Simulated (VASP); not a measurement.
# SbAs: single point with PBEsol

SbAs:

```
Sb As
1.0
     2.01275    1.16206    3.61233
    -2.01275    1.16206    3.61233
     0.00000   -2.32412    3.61233
Sb As
1 1
Cartesian
  0.0000 0.0000 5.4185
  0.0000 0.0000 -0.6000
```

This cell differs from its parent crystal: atom 2 (As) moved by (+0.000, -0.600) A along [1 1 0] and z.

```yaml
Program: VASP 6.6.1
Task: single point
Functional: PBEsol
Potentials_or_basis: VASP PAW PBE potentials, release 64 (Sb, As)
Cutoff: 520 eV
k_mesh: 12 × 12 × 12
Occupations: gaussian, width 0.15 eV
Spin: no spin polarisation
```

```json
{
 "Pressure": "4.9 GPa",
 "Largest force": "1.581 eV/Å",
 "Band gap on the k mesh": "zero (bands 5 and 6 overlap by 0.02 eV)"
}
```

Forces in eV/Å, atoms in the order of the input:
```
Sb   0.000  0.000 -1.581
As   0.000  0.000  1.581
```

Stress tensor (GPa, compression positive):
```
5.44 0.00 0.00
0.00 5.44 0.00
0.00 0.00 3.84
```

Levels at points of the mesh, in eV from the Fermi level:
| k point | band 1 | band 2 | band 3 | band 4 | band 5 | band 6 | band 7 | band 8 | band 9 | band 10 |
| --- | --- | --- | --- | --- | --- | --- | --- | --- | --- | --- |
| (0.00, 0.00, 0.00) | -14.21 | -5.09 | -2.26 | -2.26 | -1.91 | 1.20 | 2.72 | 2.72 | 6.12 | 6.12 |
| (0.50, 0.00, 0.00) | -11.94 | -10.18 | -3.00 | -2.49 | -0.56 | -0.07 | 0.96 | 1.60 | 7.83 | 8.94 |
| (0.50, 0.50, 0.00) | -11.78 | -9.02 | -5.41 | -4.21 | -3.72 | 0.95 | 5.53 | 6.67 | 7.22 | 9.71 |
| (0.50, 0.50, 0.50) | -13.09 | -8.86 | -2.06 | -2.06 | -1.17 | 0.70 | 0.70 | 1.92 | 6.93 | 9.47 |

It took 34 s on 1 thread of Intel(R) Xeon(R) 6975P-C (Granite Rapids), on a shared host, peak memory 0.27 GiB.

Caveat: the cell differs from its parent crystal (atom 2 (As) moved by (+0.000, -0.600) A along [1 1 0] and z); the cell stands under pressure; semilocal functionals underestimate gaps, and a narrow one can read as zero; the PAW data sets were made with another functional, which shifts forces and pressure a little; spin-orbit coupling is left out, which moves the levels of the heavy elements.
